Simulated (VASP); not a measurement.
# Si30P (a cell with a defect) in VASP: a series of runs, part 2 of 2

VASP 6.6.1. The steps go on from the part before.

### Step 4. Single point, PBE, collinear spin

INCAR reads:

```
PREC     = Accurate       # precision mode
ENCUT    = 400            # plane-wave cutoff, eV
EDIFF    = 1E-6           # SCF threshold, eV
ISMEAR   = -1             # smearing method
SIGMA    = 0.01           # smearing width, eV
LREAL    = Auto         
LASPH    = True           # aspherical terms in the spheres
NELM     = 200            # most SCF steps
ALGO     = Normal         # electronic algorithm
ISIF     = 2              # what is computed and relaxed
LWAVE    = False          # write WAVECAR
LCHARG   = False          # write CHGCAR
ISPIN    = 2              # spin polarisation
MAGMOM   = 0.02 0.02 0.01 0 0.01 0.03 0.03 0.02 0 0 0.02 0 0.01 0.01 0 0 0.1 0 0.01 0.02 0.01 0.11 0.13 0 0.02 0.01 0.01 0 0.01 0 0 # initial moments
LORBIT   = 11             # projections on sites
NUPDOWN  = 1.0            # fixed moment
GGA      = PE             # functional
NELECT   = 127.0        
NBANDS   = 88             # bands
GGA_COMPAT= False
```

KPOINTS reads:

```
regular mesh
0
Gamma
  1 1 1
```

POSCAR reads:

```
Si30P
1.0
   -5.4697269702      5.4697269702      5.4697269702
    5.4697269702     -5.4697269702      5.4697269702
    5.4697269702      5.4697269702     -5.4697269702
Si P
30 1
Direct
   -0.0017905605      0.0058932106      0.2509370742
    0.0026356667      0.2548366887      0.0155456018
    0.0046809182      0.5007010761      0.7525543963
    0.0103745803      0.7536908726      0.5014156908
    0.2507086358      0.0019535749      0.0012182053
    0.2492123577      0.2566285764      0.7538336979
    0.2514835784      0.7575579456      0.2620394932
    0.4900530999     -0.0050180923      0.7400485572
    0.5035780898      0.2604204559      0.5019434735
    0.5067977340      0.5034847297      0.2597387563
    0.4880320314      0.7397737154     -0.0128682480
    0.7499175413      0.0021235188      0.5016411337
    0.7530933138      0.2502128113      0.2509372783
    0.7508830799      0.5023407528      0.0021452593
    0.7497600400      0.7456205375      0.7440806700
    0.0004390462      0.0002268623      0.5021385068
    0.0190505586      0.2723383668      0.2816182863
    0.0035905432      0.5046465086      0.0054834532
    0.0027668826      0.7506135579      0.7490780709
    0.2503298939      0.0057671813      0.2524146058
    0.2511947348      0.2539702928      0.0067342384
    0.2387716470      0.4903663122      0.7202389363
    0.2491439376      0.7245207209      0.4995942931
    0.4995197693     -0.0001432097     -0.0026577237
    0.4990871427      0.2540090956      0.7509423479
    0.4968732773      0.7503687707      0.2500733677
    0.7482833471      0.0015231043      0.7529716194
    0.7500657498      0.2529537520      0.5019387970
    0.7545312086      0.5034743776      0.2542675860
    0.7464092757      0.7495478905     -0.0028576483
    0.5002133936      0.5040785557      0.5021526326
```

Potentials or basis: VASP PAW PBE potentials, release 64 (Si, P).

On the command line:

```bash
$ cat potpaw_PBE.64/Si/POTCAR potpaw_PBE.64/P/POTCAR > POTCAR
$ mpirun -np 1 vasp_gam > vasp.out
```

OUTCAR:

```text
PREC = Accurate
   ENCUT = 400
   EDIFF = 1E-6
   ISMEAR = -1
   LREAL = Auto
   LASPH = True
   NELM = 200
   ISIF = 2
   ISPIN = 2
   LORBIT = 11
   NUPDOWN = 1.0
   GGA = PE
   NELECT = 127.0

 ion  position               nearest neighbor table
   1  0.998  0.006  0.251-  17 2.37  20 2.38  16 2.39  30 2.41
   2  0.003  0.255  0.016-  21 2.39  18 2.40  17 2.42  27 2.43
   3  0.005  0.501  0.753-  22 2.37  28 2.38  19 2.38  18 2.39
   4  0.010  0.754  0.501-  16 2.37  23 2.37  29 2.38  19 2.38
   5  0.251  0.002  0.001-  21 2.37  20 2.37  19 2.37  24 2.38
   6  0.249  0.257  0.754-  22 2.37  25 2.38  16 2.39  21 2.40
[... 8 lines left out ...]
  15  0.750  0.746  0.744-  31 2.32  19 2.37  30 2.40  27 2.40
  16  0.000  0.000  0.502-   4 2.37  12 2.38   6 2.39   1 2.39
  17  0.019  0.272  0.282-  13 2.37   1 2.37   2 2.42
  18  0.004  0.505  0.005-  14 2.38   3 2.39   7 2.39   2 2.40
  19  0.003  0.751  0.749-  15 2.37   5 2.37   4 2.38   3 2.38
  20  0.250  0.006  0.252-   5 2.37   1 2.38   7 2.39   9 2.39
  21  0.251  0.254  0.007-   5 2.37   2 2.39  10 2.39   6 2.40
  22  0.239  0.490  0.720-   3 2.37   6 2.37  11 2.42
  23  0.249  0.725  0.500-   4 2.37   7 2.38   8 2.39
  24  0.500  1.000  0.997-   5 2.38  13 2.39   8 2.39  11 2.40
  25  0.499  0.254  0.751-  14 2.37   6 2.38   8 2.39   9 2.39
  26  0.497  0.750  0.250-   7 2.39  12 2.39  10 2.40  11 2.43
  27  0.748  0.002  0.753-   8 2.39  12 2.39  15 2.40   2 2.43
  28  0.750  0.253  0.502-   9 2.36  12 2.37   3 2.38  13 2.38
  29  0.755  0.503  0.254-  10 2.36  14 2.37   4 2.38  13 2.38
  30  0.746  0.750  0.997-  14 2.37  11 2.39  15 2.40   1 2.41
  31  0.500  0.504  0.502-  15 2.32  10 2.32   9 2.32

  LATTYP: Found a body centered cubic cell.
 ALAT       =    10.9394539404

  Lattice vectors:

 A1 = (  -5.4697269702,   5.4697269702,   5.4697269702)
 A2 = (   5.4697269702,  -5.4697269702,   5.4697269702)
 A3 = (   5.4697269702,   5.4697269702,  -5.4697269702)

Analysis of symmetry for initial positions (statically):
=====================================================================
 Subroutine PRICEL returns:
 Original cell was already a primitive cell.

 Routine SETGRP: Setting up the symmetry group for a
 body centered cubic supercell.

 Subroutine GETGRP returns: Found  1 space group operations
 (whereof  1 operations were pure point group operations)
 out of a pool of 48 trial point group operations.

The static configuration has the point symmetry C_1 .

Analysis of symmetry for dynamics (positions and initial velocities):
=====================================================================
 Subroutine PRICEL returns:
 Original cell was already a primitive cell.

 Routine SETGRP: Setting up the symmetry group for a
 body centered cubic supercell.

 Subroutine GETGRP returns: Found  1 space group operations
 (whereof  1 operations were pure point group operations)
 out of a pool of 48 trial point group operations.

The dynamic configuration has the point symmetry C_1 .

Analysis of structural, dynamic, and magnetic symmetry:
=====================================================================
 Subroutine PRICEL returns:
 Original cell was already a primitive cell.

 Routine SETGRP: Setting up the symmetry group for a
 body centered cubic supercell.

 Subroutine GETGRP returns: Found  1 space group operations
 (whereof  1 operations were pure point group operations)
 out of a pool of 48 trial point group operations.
[... 147 lines left out ...]
   NUPDOWN=       1.0000    fix difference up-down
   EMIN   =  10.00;   EMAX   =-10.00  energy-range for DOS
   EFERMI =   0.00;   METHOD = LEGACY
   ISMEAR =    -1;   SIGMA  =   0.01  broadening in eV -4-tet -1-fermi 0-gaus
   EFERMI_NEDOS =   21; number of points for ismear=-14 and -15
   IALGO  =     38    algorithm
   IMIX   =      4    mixing-type and parameters
     AMIX     =   0.40;   BMIX     =  1.00
     AMIX_MAG =   1.60;   BMIX_MAG =  1.00
  volume/ion in A,a.u.               =      21.12       142.49
  Fermi-wavevector in a.u.,A,eV,Ry     =   0.947743  1.790974 12.220972  0.898216
  Thomas-Fermi vector in A             =   2.075865
   LORBIT       =     11    0 simple, 1 ext, 2 COOP (PROOUT), +10 PAW based schemes
   GGA     = PE    functional components
   LHFCALC =     F    Hartree Fock is set to
   AEXX    =    0.0000 exact exchange contribution
   IVDW    =     0    specifies the selected vdW correction
   LEPSILON=     F    determine dielectric tensor
   LRPA    =     F    only Hartree local field effects (RPA)
 spin polarized calculation
  energy-cutoff  :      400.00
  volume of cell :      654.57
 maximum number of plane-waves:      5997
 NGX is ok and might be reduce to    64
   NGX = 31   NGY = 31   NGZ = 31

 number of electron     126.9999999 magnetization       1.0000013

 Free energy of the ion-electron system (eV)
  ---------------------------------------------------
  ext. energy  EPLUGINS =         0.00000000
  ---------------------------------------------------
  free energy    TOTEN  =      -149.72301807 eV

  energy without entropy =     -149.72121509  energy(sigma->0) =     -149.72211658

 E-fermi :   5.9855     XC(G=0):  -9.2791

 val. band max:        5.9389906928   @ k =   0.0000   0.0000   0.0000
 cond. band min:       6.0117291043   @ k =   0.0000   0.0000   0.0000
 fundamental gap:      0.0727384115
 Fermi energy:         5.9597945753

 spin component 1

 k-point     1 :       0.0000    0.0000    0.0000
  band No.  band energies     occupation
      1      -6.6514      1.00000
      2      -5.6954      1.00000
      3      -4.5531      1.00000
      4      -4.5408      1.00000
      5      -4.5005      1.00000
      6      -4.4820      1.00000
[... 67 lines left out ...]
     74       7.7151      0.00000
     75       7.7568      0.00000
 Fermi energy:         5.9855110746

 spin component 2

 k-point     1 :       0.0000    0.0000    0.0000
  band No.  band energies     occupation
      1      -6.6365      1.00000
      2      -5.6776      1.00000
      3      -4.5435      1.00000
      4      -4.5254      1.00000
      5      -4.4914      1.00000
      6      -4.4720      1.00000
[... 67 lines left out ...]
     74       7.7228      0.00000
     75       7.7768      0.00000
 [bands above 75 left out]

------------------------ aborting loop because EDIFF is reached ----------------------------------------

  FORCE on cell =-STRESS in cart. coord.  units (eV):
  Direction    XX          YY          ZZ          XY          YZ          ZX
  --------------------------------------------------------------------------------------
  -------------------------------------------------------------------------------------
  Total       11.9969635     11.9727009     12.3227740     -4.8827180      3.5407446     -4.1657544
  in kB       29.3646604     29.3052734     30.1621386    -11.9513039      8.6665900    -10.1964104
  external PRESSURE =      29.6106908 kB  Pullay stress =       0.0000000 kB

 VOLUME and BASIS-vectors are now :
 -----------------------------------------------------------------------------
  energy-cutoff  :      400.00
  volume of cell :      654.57
      direct lattice vectors                 reciprocal lattice vectors
    -5.469726970  5.469726970  5.469726970     0.000000000  0.091412241  0.091412241
     5.469726970 -5.469726970  5.469726970     0.091412241  0.000000000  0.091412241
     5.469726970  5.469726970 -5.469726970     0.091412241  0.091412241  0.000000000

 POSITION                                       TOTAL-FORCE (eV/Angst)
 -----------------------------------------------------------------------------------
     -4.05514      6.80026      4.11961        -0.132006      0.378860     -0.062752
      1.46450     -1.29444      1.32327        -0.086622     -0.033416      0.443053
      6.82936      1.40317     -1.35197        -0.166637     -0.194832      0.056491
      6.80834     -1.32313      1.43662        -0.159130      0.143248     -0.340887
     -1.35396      1.36729      1.37533        -0.181049      0.037754     -0.011343
      4.16383      4.08270     -1.35645        -0.397390      0.124613     -0.034520
[... 23 lines left out ...]
      5.47126      5.43693      2.72838        -0.278151     -0.069647     -0.014109
      2.76778      2.72550      2.74656         0.257736     -0.163299      0.094064
 -----------------------------------------------------------------------------------
    total drift:                               -0.007521      0.000583     -0.007483

  FREE ENERGIE OF THE ION-ELECTRON SYSTEM (eV)
  ---------------------------------------------------
  free  energy   TOTEN  =      -149.7230180653 eV

  energy  without entropy=     -149.7212150939  energy(sigma->0) =     -149.72211658

 total charge

# of ion       s       p       d       tot
------------------------------------------
    1        0.747   0.929   0.000   1.677
    2        0.755   0.916   0.000   1.671
    3        0.745   0.941   0.000   1.686
    4        0.754   0.943   0.000   1.697
    5        0.740   0.937   0.000   1.677
    6        0.745   0.932   0.000   1.677
[... 23 lines left out ...]
   30        0.742   0.932   0.000   1.674
   31        1.047   1.475   0.000   2.522
--------------------------------------------------
tot         23.584  29.110   0.000  52.694

 magnetization (x)

# of ion       s       p       d       tot
------------------------------------------
    1       -0.005   0.025   0.000   0.020
    2       -0.011   0.023   0.000   0.012
    3       -0.005   0.008   0.000   0.003
    4       -0.015   0.008   0.000  -0.007
    5       -0.000   0.003   0.000   0.002
    6       -0.003   0.025   0.000   0.022
[... 23 lines left out ...]
   30        0.002   0.000   0.000   0.002
   31       -0.001   0.002   0.000   0.001
--------------------------------------------------
tot          0.098   0.408   0.000   0.506
```

Wall time 4 min (1 thread of Intel Xeon 8481C, shared host); peak memory 0.73 GiB.

What came out:

| Quantity | Value |
| --- | --- |
| Free energy | -149.7230 eV |
| Largest force | 0.617 eV/Å |
| Net moment | 1.00 μB per cell |
| Site moments | Si +0.02, +0.01, +0.00, -0.01, +0.10, -0.00, +0.11 (each value once); P +0.00 μB |
| Valence electrons inside the program's atomic spheres | Si 1.68, 1.67, 1.69, 1.70, 1.66, 1.64, 1.65 (each value once); P 2.52 |

Forces in eV/Å, atoms in the order of the input:
```
Si  -0.132  0.379 -0.063
Si  -0.087 -0.033  0.443
Si  -0.167 -0.195  0.056
Si  -0.159  0.143 -0.341
Si  -0.181  0.038 -0.011
Si  -0.397  0.125 -0.035
Si  -0.579  0.158  0.048
Si  -0.162  0.594  0.037
Si  -0.036  0.027 -0.025
Si  -0.113 -0.150 -0.034
Si   0.004  0.071  0.477
Si  -0.064  0.078  0.185
Si   0.196  0.148  0.059
Si  -0.026  0.206 -0.008
Si   0.186  0.097 -0.040
Si   0.415 -0.360  0.196
Si   0.476  0.004 -0.179
Si   0.362 -0.050 -0.122
Si   0.214  0.211  0.035
Si   0.070 -0.317 -0.038
Si   0.043  0.222 -0.010
Si  -0.001 -0.462 -0.200
Si   0.141 -0.166 -0.131
Si   0.111 -0.297 -0.112
Si   0.337 -0.104 -0.048
Si   0.303  0.113 -0.127
Si  -0.177 -0.283 -0.118
Si  -0.287  0.232 -0.014
Si  -0.270 -0.196  0.039
Si  -0.278 -0.070 -0.014
P    0.258 -0.163  0.094
```

Caveat: the k points lie up to 0.81 Å⁻¹ apart, too coarse for converged energies, forces and pressures; the cell carries a net charge on a neutralising background, which shifts energy and pressure; the cell is charged against a uniform background, so pressure and absolute levels hang on convention; the total moment is fixed, so each spin has its own Fermi level and the state may be an excited one.

### Step 5. Single point, PBE

INCAR reads:

```
  ALGO = Normal
  EDIFF = 1E-6
  ENCUT = 400
  GGA = PE
  GGA_COMPAT = F
  ISIF = 2
  ISMEAR = -1
  LASPH = T
  LCHARG = T
  LELF = T
  LREAL = Auto
  LVHAR = T
  LWAVE = F
  NBANDS = 84
  NELECT = 124.0
  NELM = 120
  PREC = Accurate
  SIGMA = 0.01
```

KPOINTS reads:

```
k-points
0
Gamma
  1 1 1
```

POSCAR reads:

```
Si30P
1.0
   -5.4697269702      5.4697269702      5.4697269702
    5.4697269702     -5.4697269702      5.4697269702
    5.4697269702      5.4697269702     -5.4697269702
Si P
30 1
Direct
    0.0022494160      0.0016843878      0.2509063680
    0.0028523423      0.2511509878      0.0029722828
   -0.0025269430      0.4992912894      0.7484097009
   -0.0028353115      0.7480239696      0.4997781078
    0.2496376970     -0.0003746350     -0.0004728885
    0.2510387282      0.2502856471      0.7485700389
    0.2514138426      0.7485187665      0.2499129775
    0.5012579244     -0.0016592760      0.7495909220
    0.5055779519      0.2597492683      0.4997506961
    0.5060287867      0.4997062115      0.2597928801
    0.4997425284      0.7481091795     -0.0033060857
    0.7497985310      0.0001138538      0.4998330810
    0.7489431010      0.2507880871      0.2511204096
    0.7499396035      0.4999236598      0.0001154203
    0.7461448899      0.7397697927      0.7398156467
   -0.0000899283      0.0005101840      0.4996928970
   -0.0075249123      0.2464244155      0.2473906578
   -0.0001051265      0.4994182061      0.0007405726
    0.0003024151      0.7495902260      0.7501209215
    0.2537568249      0.0054827088      0.2529591272
    0.2539409810      0.2532207053      0.0055922233
    0.2449370607      0.4986781315      0.7528500688
    0.2462014158      0.7576135938      0.4997012268
    0.4989732028     -0.0014532714     -0.0011381432
    0.5006094293      0.2523005701      0.7465963878
    0.5008358368      0.7462711245      0.2517494241
    0.7488623667     -0.0056841153      0.7478403011
    0.7496264836      0.2496172301      0.4996926105
    0.7498852799      0.4993290141      0.2494319186
    0.7481541963      0.7474396170     -0.0060186487
    0.4939336664      0.5001048333      0.4998381359
```

On the command line:

```bash
$ cat potpaw_PBE.64/Si/POTCAR potpaw_PBE.64/P/POTCAR > POTCAR
$ mpirun -np 1 vasp_gam > vasp.out
```

It took 2.1 min on 1 thread of Intel Xeon 8481C, shared host; peak memory 0.51 GiB.

Results (log left out):

| Property | Result |
| --- | --- |
| Free energy | -167.6670 eV |
| Largest force | 0.436 eV/Å |

Forces on the atoms (eV/Å):
```
Si  -0.018  0.134  0.013
Si  -0.023  0.012  0.137
Si  -0.084  0.157  0.075
Si  -0.078  0.075  0.184
Si  -0.217  0.030  0.034
Si  -0.131  0.023  0.016
Si  -0.123  0.016  0.023
Si  -0.016  0.124  0.018
Si  -0.056  0.059 -0.110
Si  -0.064 -0.118  0.065
Si  -0.017  0.028  0.136
Si  -0.035  0.030  0.213
Si  -0.155  0.084  0.074
Si  -0.032  0.210  0.034
Si   0.117  0.064  0.060
Si   0.011 -0.012  0.002
Si   0.157 -0.009 -0.002
Si   0.008  0.012 -0.009
Si  -0.042  0.003  0.004
Si   0.145 -0.033 -0.102
Si   0.142 -0.098 -0.040
Si   0.009 -0.166  0.000
Si  -0.007  0.009 -0.190
Si  -0.012 -0.011 -0.005
Si   0.031 -0.143 -0.101
Si   0.034 -0.106 -0.138
Si   0.107 -0.029 -0.136
Si  -0.001  0.003  0.033
Si  -0.002  0.046 -0.001
Si   0.098 -0.141 -0.036
P    0.252 -0.251 -0.251
```

Levels at points of the mesh, in eV from the Fermi level:
```
           k point  band 58  band 59  band 60  band 61  band 62  band 63  band 64  band 65  band 66  band 67
(0.00, 0.00, 0.00)    -1.74    -1.18    -0.95    -0.94    -0.22     0.22     0.22     0.35     0.38     0.39
```

Caveat: the k points lie up to 0.81 Å⁻¹ apart, too coarse for converged energies, forces and pressures; the cell carries a net charge on a neutralising background, which shifts energy and pressure; the cell is charged against a uniform background, so pressure and absolute levels hang on convention.
